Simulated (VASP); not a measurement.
# InPt3 (Pm-3m) in VASP: further runs, part 2 of 2

VASP 6.6.1. Earlier steps stand in the parts before.

### 3 Relaxation of the atoms, r2SCAN

This run uses another cell than the first one, of 16.84 Å³/atom.

POSCAR reads:

```
InPt3
1.0
    4.0684285300      0.0000000000      0.0000000000
    0.0000000000      4.0684285300      0.0000000000
    0.0000000000      0.0000000000      4.0684285300
In Pt
1 3
Direct
    0.0000000000      0.0000000000      0.0000000000
    0.5000000000      0.5000000000      0.0000000000
    0.0000000000      0.5000000000      0.5000000000
    0.5000000000      0.0000000000      0.5000000000
```

INCAR.step1 reads:

```
PREC = Accurate ; ENCUT = 520
ISMEAR = -1 ; SIGMA = 0.1
LREAL = F ; LASPH = T
NELM = 100 ; GGA = PE
ALGO = Normal ; EDIFF = 1E-4
LWAVE = T ; LCHARG = F
```

INCAR.step2 reads:

```
PREC = Accurate ; ENCUT = 520
EDIFF = 1E-6 ; ISMEAR = -1
SIGMA = 0.1 ; LREAL = F
LASPH = T ; NELM = 100
ALGO = Normal ; ISIF = 2
LWAVE = F ; LCHARG = F
METAGGA = R2SCAN ; LMIXTAU = T
IBRION = 2 ; NSW = 50
EDIFFG = -0.01 ; ISTART = 1
```

KPOINTS reads:

```
regular mesh
0
Gamma
  8 8 8
```

Potentials or basis: VASP PAW PBE potentials, release 64 (In_d, Pt).

On the command line:

```console
$ cat potpaw_PBE.64/In_d/POTCAR potpaw_PBE.64/Pt/POTCAR > POTCAR
$ cp INCAR.step1 INCAR
$ mpirun -np 1 vasp_std > vasp.out
$ cp INCAR.step2 INCAR
$ mpirun -np 1 vasp_std > vasp.out
```

OUTCAR:

```text
PREC = Accurate
   ENCUT = 520
   EDIFF = 1E-6
   ISMEAR = -1
   LREAL = F
   LASPH = T
   NELM = 100
   ISIF = 2
   METAGGA = R2SCAN
   IBRION = 2
   NSW = 50
   EDIFFG = -0.01
   ISTART = 1

 ion  position               nearest neighbor table
   1  0.000  0.000  0.000-   2 2.88   3 2.88   4 2.88   3 2.88   4 2.88   2 2.88   3 2.88   3 2.88
                             2 2.88   4 2.88   4 2.88   2 2.88
   2  0.500  0.500  0.000-   1 2.88   3 2.88   4 2.88   3 2.88   4 2.88   1 2.88   4 2.88   4 2.88
                             1 2.88   3 2.88   3 2.88   1 2.88
   3  0.000  0.500  0.500-   1 2.88   2 2.88   4 2.88   1 2.88   2 2.88   1 2.88   4 2.88   1 2.88
                             2 2.88   4 2.88   2 2.88   4 2.88
   4  0.500  0.000  0.500-   1 2.88   2 2.88   3 2.88   1 2.88   2 2.88   2 2.88   3 2.88   2 2.88
                             1 2.88   3 2.88   1 2.88   3 2.88

  LATTYP: Found a simple cubic cell.
 ALAT       =     4.0684285300

  Lattice vectors:

 A1 = (   4.0684285300,   0.0000000000,   0.0000000000)
 A2 = (   0.0000000000,   4.0684285300,   0.0000000000)
 A3 = (   0.0000000000,   0.0000000000,   4.0684285300)

Analysis of symmetry for initial positions (statically):
=====================================================================
 Subroutine PRICEL returns:
 Original cell was already a primitive cell.

 Routine SETGRP: Setting up the symmetry group for a
 simple cubic supercell.

 Subroutine GETGRP returns: Found 48 space group operations
 (whereof 48 operations were pure point group operations)
 out of a pool of 48 trial point group operations.

The static configuration has the point symmetry O_h .

Analysis of symmetry for dynamics (positions and initial velocities):
=====================================================================
 Subroutine PRICEL returns:
 Original cell was already a primitive cell.

 Routine SETGRP: Setting up the symmetry group for a
 simple cubic supercell.

 Subroutine GETGRP returns: Found 48 space group operations
 (whereof 48 operations were pure point group operations)
 out of a pool of 48 trial point group operations.

The dynamic configuration has the point symmetry O_h .

 Subroutine INISYM returns: Found 48 space group operations
 (whereof 48 operations are pure point group operations),
 and found     1 'primitive' translations

----------------------------------------------------------------------------------------

                                     Primitive cell

  volume of cell :      67.3411

  direct lattice vectors                    reciprocal lattice vectors
     4.068428530  0.000000000  0.000000000     0.245795150  0.000000000  0.000000000
     0.000000000  4.068428530  0.000000000     0.000000000  0.245795150  0.000000000
     0.000000000  0.000000000  4.068428530     0.000000000  0.000000000  0.245795150

  length of vectors
     4.068428530  4.068428530  4.068428530     0.245795150  0.245795150  0.245795150

  position of ions in fractional coordinates (direct lattice)
     0.000000000  0.000000000  0.000000000
     0.500000000  0.500000000  0.000000000
     0.000000000  0.500000000  0.500000000
     0.500000000  0.000000000  0.500000000

  ion indices of the primitive-cell ions
[... 22 lines left out ...]
     0.030724394  0.030724394  0.030724394

  Shift w.r.t. Gamma in fractional coordinates (k-lattice)
     0.000000000  0.000000000  0.000000000

 Subroutine IBZKPT returns following result:
 ===========================================

 Found     35 irreducible k-points:

 Following reciprocal coordinates:
            Coordinates               Weight
  0.000000  0.000000  0.000000      1.000000
  0.125000  0.000000  0.000000      6.000000
  0.250000  0.000000  0.000000      6.000000
  0.375000  0.000000  0.000000      6.000000
  0.500000  0.000000  0.000000      3.000000
  0.125000  0.125000  0.000000     12.000000
[... 16 lines left out ...]
  0.375000  0.375000  0.125000     24.000000
  0.500000  0.375000  0.125000     24.000000
 [... further k-points ...]
   k-points           NKPTS =     35   k-points in BZ     NKDIM =     35   number of bands    NBANDS=     25
   number of dos      NEDOS =    301   number of ions     NIONS =      4
   total plane-waves  NPLWV =  27000
   dimension x,y,z NGX =    30 NGY =   30 NGZ =   30
   dimension x,y,z NGXF=    60 NGYF=   60 NGZF=   60
   ions per type =               1   3
   NGX,Y,Z   is equivalent  to a cutoff of  12.26, 12.26, 12.26 a.u.
   NGXF,Y,Z  is equivalent  to a cutoff of  24.52, 24.52, 24.52 a.u.
 SYSTEM =  unknown system
   PREC   = accura    normal or accurate (medium, high low for compatibility)
   ISTART =      1    job   : 0-new  1-cont  2-samecut
   ICHARG =      0    charge: 1-file 2-atom 10-const
   ISPIN  =      1    spin polarized calculation?
   LNONCOLLINEAR =      F non collinear calculations
   LSORBIT =      F    spin-orbit coupling
   LASPH  =      T    aspherical Exc in radial PAW
   ENCUT  =  520.0 eV  38.22 Ry    6.18 a.u.   7.56  7.56  7.56*2*pi/ulx,y,z
   NELM   =    100;   NELMIN=  2; NELMDL=  0     # of ELM steps
   EDIFF  = 0.1E-05   stopping-criterion for ELM
   LREAL  =      F    real-space projection
   EDIFFG = -.1E-01   stopping-criterion for IOM
   NSW    =     50    number of steps for IOM
   IBRION =      2    ionic relax: 0-MD 1-quasi-New 2-CG
   NFREE  =      1    steps in history (QN), initial steepest desc. (CG)
   ISIF   =      2    stress and relaxation
   ISYM   =      2    0-nonsym 1-usesym 2-fastsym
   POTIM  = 0.5000    time-step for ionic-motion
   TEBEG  =    0.0;   TEEND  =   0.0 temperature during run
   PSTRESS=    0.0 pullay stress
   NELECT =      43.0000    total number of electrons
   NUPDOWN=      -1.0000    fix difference up-down
   EMIN   =  10.00;   EMAX   =-10.00  energy-range for DOS
   EFERMI =   0.00;   METHOD = LEGACY
   ISMEAR =    -1;   SIGMA  =   0.10  broadening in eV -4-tet -1-fermi 0-gaus
   EFERMI_NEDOS =   21; number of points for ismear=-14 and -15
   IALGO  =     38    algorithm
   IMIX   =      4    mixing-type and parameters
     AMIX     =   0.40;   BMIX     =  1.00
     AMIX_MAG =   1.60;   BMIX_MAG =  1.00
  volume/ion in A,a.u.               =      16.84       113.61
  Fermi-wavevector in a.u.,A,eV,Ry     =   1.409735  2.664014 27.039594  1.987354
  Thomas-Fermi vector in A             =   2.531761
   LORBIT       =      0    0 simple, 1 ext, 2 COOP (PROOUT), +10 PAW based schemes
   METAGGA = R2SCAN    functional components
   LHFCALC =     F    Hartree Fock is set to
   AEXX    =    0.0000 exact exchange contribution
   IVDW    =     0    specifies the selected vdW correction
   LEPSILON=     F    determine dielectric tensor
   LRPA    =     F    only Hartree local field effects (RPA)
 conjugate gradient relaxation of ions
 non-spin polarized calculation
  energy-cutoff  :      520.00
  volume of cell :       67.34
 maximum number of plane-waves:      1856
   NGX = 15   NGY = 15   NGZ = 15

 number of electron      42.9999977 magnetization

 Free energy of the ion-electron system (eV)
  ---------------------------------------------------
  ext. energy  EPLUGINS =         0.00000000
  ---------------------------------------------------
  free energy    TOTEN  =      -178.78853221 eV

  energy without entropy =     -178.69272373  energy(sigma->0) =     -178.74062797

 E-fermi :   9.9796     XC(G=0): -13.7884

 val. band max:        9.9751170920   @ k =   0.2500   0.2500   0.1250
 cond. band min:       9.9894952112   @ k =   0.5000   0.5000   0.5000
 fundamental gap:      0.0143781192
 Fermi energy:         9.9795696926

 k-point     1 :       0.0000    0.0000    0.0000
  band No.  band energies     occupation
      1      -4.8538      2.00000
      2      -4.8538      2.00000
      3      -4.8121      2.00000
      4      -4.8121      2.00000
      5      -4.8121      2.00000
      6      -0.3352      2.00000
[... 661 lines left out ...]
     24      11.6525      0.00000
     25      15.3546      0.00000

 [... further k-points ...]
[... 5 lines left out ...]
  --------------------------------------------------------------------------------------
  -------------------------------------------------------------------------------------
  Total       -3.0284805     -3.0284805     -3.0284805     -0.0000000     -0.0000000     -0.0000000
  in kB      -72.0535357    -72.0535357    -72.0535357     -0.0000000     -0.0000000     -0.0000000
  external PRESSURE =     -72.0535357 kB  Pullay stress =       0.0000000 kB

 VOLUME and BASIS-vectors are now :
 -----------------------------------------------------------------------------
  energy-cutoff  :      520.00
  volume of cell :       67.34
      direct lattice vectors                 reciprocal lattice vectors
     4.068428530  0.000000000  0.000000000     0.245795150  0.000000000  0.000000000
     0.000000000  4.068428530  0.000000000     0.000000000  0.245795150  0.000000000
     0.000000000  0.000000000  4.068428530     0.000000000  0.000000000  0.245795150

 POSITION                                       TOTAL-FORCE (eV/Angst)
 -----------------------------------------------------------------------------------
      0.00000      0.00000      0.00000         0.000000      0.000000      0.000000
      2.03421      2.03421      0.00000         0.000000      0.000000      0.000000
      0.00000      2.03421      2.03421         0.000000      0.000000      0.000000
      2.03421      0.00000      2.03421         0.000000      0.000000      0.000000
 -----------------------------------------------------------------------------------
    total drift:                                0.000000      0.000000     -0.000000

  FREE ENERGIE OF THE ION-ELECTRON SYSTEM (eV)
  ---------------------------------------------------
  free  energy   TOTEN  =      -178.7885322090 eV

  energy  without entropy=     -178.6927237267  energy(sigma->0) =     -178.74062797

 reached required accuracy - stopping structural energy minimisation
```

Run time: 2.9 min. Hardware: 1 thread of Oxide Virtual Turin-like, shared host; peak memory 0.17 GiB.

Results:

* Free energy: -178.7885 eV
* Pressure after relaxing: -7.2 GPa
* Band gap on the k mesh: zero (an odd number of electrons rules out a gap without spin polarisation)

Final structure:
```cif
data_structure
_symmetry_space_group_name_H-M 'P 1'
_symmetry_Int_Tables_number 1
_cell_length_a 4.0684
_cell_length_b 4.0684
_cell_length_c 4.0684
_cell_angle_alpha 90.000
_cell_angle_beta 90.000
_cell_angle_gamma 90.000
_cell_volume 67.34
loop_
_atom_site_label
_atom_site_type_symbol
_atom_site_fract_x
_atom_site_fract_y
_atom_site_fract_z
_atom_site_occupancy
In1 In 0.00000 0.00000 0.00000 1
Pt1 Pt 0.50000 0.50000 0.00000 1
Pt2 Pt 0.00000 0.50000 0.50000 1
Pt3 Pt 0.50000 0.00000 0.50000 1
```

Caveat: the relaxation stopped at its first step, so nothing moved; the PAW data sets were made with another functional, which shifts forces and pressure a little; spin-orbit coupling is left out, which moves the levels of the heavy elements.

The gap in the log of VASP goes by the Fermi energy; the results here count the filled bands.